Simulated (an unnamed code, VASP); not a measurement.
# CeN in two plane-wave programs, part 2 of 2

Aim: how closely do two programs agree when they are given the same cell, functional and k mesh? The cell is taken from a series of VASP runs on this material, whose earlier steps may have relaxed, scaled or displaced it; both programs get it as it stands.

VASP 6.6.1 and the unnamed code.

So far: Starting point; VASP: zone-centre phonons, PBEsol.

**3. The unnamed code: zone-centre phonons, PBEsol**

Level of this step: the unnamed code beside VASP: Kohn-Sham DFT, plane waves, PBEsol (unnamed code).

The unnamed code runs on its default PAW (the set named soft_2) files.

The same cell, functional, mesh and smearing now go to the unnamed code, which takes its cutoff from its data sets.

Contents of input.yaml:

```yaml
crystal:
  lattice:
    - [0.0, 2.4943971911, 2.4943971911]
    - [2.4943971911, 0.0, 2.4943971911]
    - [2.4943971911, 2.4943971911, 0.0]
  atoms:
    - { symbol: Ce, position: [0.0, 0.0, 0.0] }
    - { symbol: "N", position: [0.5, 0.5, 0.5] }
hamiltonian:
  xc: pbesol
  pseudopotentials: { kind: paw }
kpoints:
  mp_grid: { grid: [14, 14, 14] }
scf:
  occupations: { method: gaussian, width: 0.05 }
phonons:
  method: dfpt
  qpoints: [[0, 0, 0]]
```

Launch:

```sh
dft run input.yaml --threads 4 --pin off --max-ram 9216MiB --backend cpu --events-out ev --progress --plain --runs-dir out
```

Numbers of over 12 decimals in the logs are rounded to 6 here.

Output:

```text
band count auto-derived: 19 (N_el = 17.0; filled up to band 9; 13 by the electrons, moments and atoms)
Engine: dft, aarch64-unknown-linux-gnu
Pseudopotentials: kind: paw
Pseudopotential: Ce, paw, valence charge 12, recommended cutoff 420 eV (normal), Ce.paw
Pseudopotential: N, paw, valence charge 5, recommended cutoff 420 eV (normal), N.paw
Functional definition: PBEsol
  exchange = pbesol_x
  correlation = pbesol_c
Crystal: 2 atoms, lattice volume = 31.040 Å³
Basis set: ecut = 420 eV, 609 PW (Γ), exchange–correlation on 48×48×48 points (8 copies of the dense FFT grid, shifted against one another)
Bands: 19, of which v1, the nominal top of the filled ones, is band 9 counted from 1 (8 counted from 0)
Symmetry: 48 space group operations
k-points: 244 of 2744 (irreducible under 8 space group operations, time reversal used)
Non-local potential: Ce, projectors of the file, l = 0: 3, l = 1: 2, l = 2: 2, l = 3: 3
Non-local potential: N, projectors of the file, l = 0: 2, l = 1: 2, l = 2: 1
PAW form: soft (Blöchl's): semilocal exchange-correlation on the pseudo side does not see the compensation charge
PAW frozen core: Ce, regenerated for the run's functional, and the local potential with it (the file was generated under x = pbe(κ = 0.804, μ = 0.219515), c = pbe(β = 0.066725))
PAW frozen core: N, regenerated for the run's functional, and the local potential with it (the file was generated under x = pbe(κ = 0.804, μ = 0.219515), c = pbe(β = 0.066725))
PAW one-centre angular grid: Ce, 590 points (default); XC on 64 Gauss nodes
PAW one-centre angular grid: N, 110 points (default); XC on 64 Gauss nodes
Initial density: superposition of atomic densities (neutral atoms: chi_scale 0, normalization atom), corrected by the library's trained network
Initial wavefunctions: pseudopotential atomic-orbital guess
Functional: x = pbesol(κ = 0.804, μ = 0.123457), c = pbesol(β = 0.046)
SCF iter   1: F=—  HF=-6866.443983 eV  |F-HF|=—  |Δ(HF+E_count)|=         —  Δρ=1.41e-2  dr2=6.23e-2  ethr=1.77e-3  ⟨swp⟩=6.0  Hψ=24750  notcnv=0
preconditioner: auto → none  [metal: Δε(μ)=0.013 eV  Ē_g=11.997 eV  σ=0.050 eV  W_gap=0.15  n_scr=8 (ndim 8)  ℏωp=25.8 eV  f_vac=0.006  D(μ)=2.44/eV (n_scr^D=26)  sad-step TF]
SCF iter   2: F=—  HF=-6866.433640 eV  |F-HF|=—  |Δ(HF+E_count)|=   1.03e-2  Δρ=7.83e-3  dr2=2.07e-2  ethr=3.66e-4  ⟨swp⟩=2.0  Hψ=8333  notcnv=0  defer=400
SCF iter   3: F=—  HF=-6866.428691 eV  |F-HF|=—  |Δ(HF+E_count)|=   4.95e-3  Δρ=4.84e-4  dr2=3.63e-5  ethr=1.22e-4  ⟨swp⟩=2.1  Hψ=6738  notcnv=0  defer=611
SCF iter   4: F=—  HF=-6866.428684 eV  |F-HF|=—  |Δ(HF+E_count)|=   6.35e-6  Δρ=4.26e-5  dr2=2.47e-7  ethr=2.14e-7  ⟨swp⟩=2.2  Hψ=5726  notcnv=0  defer=611
SCF iter   5: F=—  HF=-6866.428684 eV  |F-HF|=—  |Δ(HF+E_count)|=   2.45e-7  Δρ=1.24e-5  dr2=3.29e-8  ethr=1.45e-9  ⟨swp⟩=2.2  Hψ=5953  notcnv=0  defer=611
SCF iter   6: F=—  HF=-6866.428684 eV  |F-HF|=—  |Δ(HF+E_count)|=   5.71e-9  Δρ=2.01e-6  dr2=1.02e-9  ethr=1.94e-10  ⟨swp⟩=1.5  Hψ=4191  notcnv=0  defer=611
SCF iter   7: F=-6866.428684 eV  HF=-6866.428684 eV  |F-HF|=9.09e-13  |Δ(HF+E_count)|=  2.00e-10  Δρ=8.93e-8  dr2=1.81e-12  ethr=1.00e-12  ⟨swp⟩=9.5  Hψ=25085  notcnv=0
SCF 1 converged in 7 iterations: F = -6866.428684 eV  dr2 = 1.81e-12
  greatest PAW one-centre occupation: 0.983 electrons in one spin orbital (limit 2), on the Ce atom at site 0 (counted from 0), in its partial waves of l = 0
DFPT response loops at Γ: preconditioner auto → Kerker (q_TF=auto, 2.468 Å⁻¹) (partly filled bands, converged f_vac=0.006); β = 1.00, the filter's whole step (`scf.mixing.beta` (0.50) is not read by the response loops under this deck's `scf.mixing.preconditioner`; to damp them name `kerker` or `kerker_dos`, under which they read `scf.mixing.beta`, and type it under 1.00, their step now; both keys bind the ground state too); Broyden in place of MSR1
SCF converged after 7 iterations
Free energy (F): -6866.428684 eV
Harris-Foulkes:  -6866.428684 eV  (|F-HF|=9.09e-13)
Internal energy: -6866.425722 eV  (E = F + TS)
E sigma→0 (E₀):  -6866.427203 eV
Entropy (-TS):   -0.002962 eV (-1.481 meV/atom)
Fermi energy:    15.531963 eV
--- Per-component energies (eV) ---
  E_band       = 52.631249
  E_kinetic    = 512.169156
  E_local      = -400.189612  (includes V_loc(G=0)·N_el)
  E_nonlocal   = -8.762912
  E_hartree    = 130.079805
  E_xc         = -287.346781
  E_vxc        = -330.941849  (∫ρ·V_xc dr)
  E_paw        = -5505.654999  (= ΣΔE_a)
  E_vpaw       = 20.196740  (= ΣTr[D̂ρ^β])
  E_aug_tail   = 0.000090  (compensation charges beyond the density's cutoff)
  E_ewald      = -1306.974863
  E_core_change = 0.254394  (= ΣΔE_core)
  E_smearing   = -0.002962  (= −TS)
  E_closure    = 0.000000  (closes the sum)
  Σ components = -6866.428684   (vs F -6866.428684, Δ=0.00e0)
--- Band table (eV; the first three rows and the last of 244) ---
  k-point 0: bands = [... 5 lower, 13.4559, 13.4559, 13.4559, 15.6084, 16.4750, 16.4750, 16.4750, 17.3547, ... 6 higher]
  k-point 1: bands = [... 5 lower, 13.3061, 13.3654, 13.3654, 15.5731, 16.3999, 16.3999, 16.4759, 17.0362, ... 6 higher]
  k-point 2: bands = [... 5 lower, 12.9007, 13.1186, 13.1186, 15.5099, 16.2660, 16.2660, 16.4784, 16.7412, ... 6 higher]
  k-point 243: bands = [... 5 lower, 12.2262, 13.9659, 14.2184, 15.5817, 15.8693, 16.1387, 16.1621, 16.3147, ... 6 higher]
--- Phonons (Γ-DFPT): 2 representative perturbations + reference, on 244 of 2744 k-points (Σ response iterations 10) ---
  k mesh reduced under 8 symmetry operations, with k and −k counted as one. Each operation leaves every solved perturbation unchanged. A smaller set is not used because it would not reduce the number of displacements times k-points to solve
  ASR residual: 6.162e-5 → 0.000e0 eV/Å²; symmetrization residual: 4.859e-6 eV/Å²
  ASR residual per site (eV/Å²): 6.16e-5 4.05e-5
  Γ frequencies (cm⁻¹): 0.00 0.00 0.00 314.55 314.55 314.55
  non-analytic LO–TO correction: not included (Born effective charges unavailable; polar crystals: no LO–TO splitting at Γ)
--- Phonons (arbitrary-q DFPT): 1 explicit q-point ---
  q = [0, 0, 0] (of the zone-centre solve; hermiticity 2.10e-6, symmetrization 3.34e-13): -0.00 -0.00 0.00 314.55 314.55 314.55
  sum rule: each row above includes the acoustic sum rule's correction from the zone centre's row sums; it moved no ω² by more than (0.89 cm⁻¹)²
```

Run time: 18 s. Hardware: 4 threads of Arm Neoverse N1, shared host; peak memory 0.67 GiB.

**4. Comparison**

Known differences besides the potentials themselves: the cutoff is 420 eV in the unnamed code and 560 eV in VASP; the unnamed code makes its cores anew for this functional, VASP keeps those of its PBE data sets. Total energies have different zeros and are not compared.

Compared:

| quantity | unnamed code | VASP | difference |
| --- | --- | --- | --- |
| optical mode 1 to 3 (cm⁻¹) | 314.6 | 314.8 | -0.06 % |

Modes are paired by rising frequency and degeneracy, not by their patterns, so a pair may still set unlike modes beside each other.

**5. Summary of results**

- r.m.s. difference of the optical zone-centre modes, each program's sorted by frequency (zone-centre phonons, PBEsol): 0.20 cm⁻¹

The r.m.s. difference of the optical zone-centre modes, each program's sorted by frequency is 0.20 cm⁻¹ (zone-centre phonons, PBEsol). 2 further runs of this series are not shown here. How closely two codes agree says nothing of how well the functional describes the real material.

[Lines on the potential files, build, host, timing and source positions are cut from VASP's logs without a mark.]

[Logs are printed without paths, hosts, clocks, repeated set-up lines and the standing remarks that a program may print on its own settings, such as how far it seeks lower states.]

[Hosts, paths, dates, database ids (printed as entryN), source tags and the programs' standing remarks are cut or masked in the printed files.]
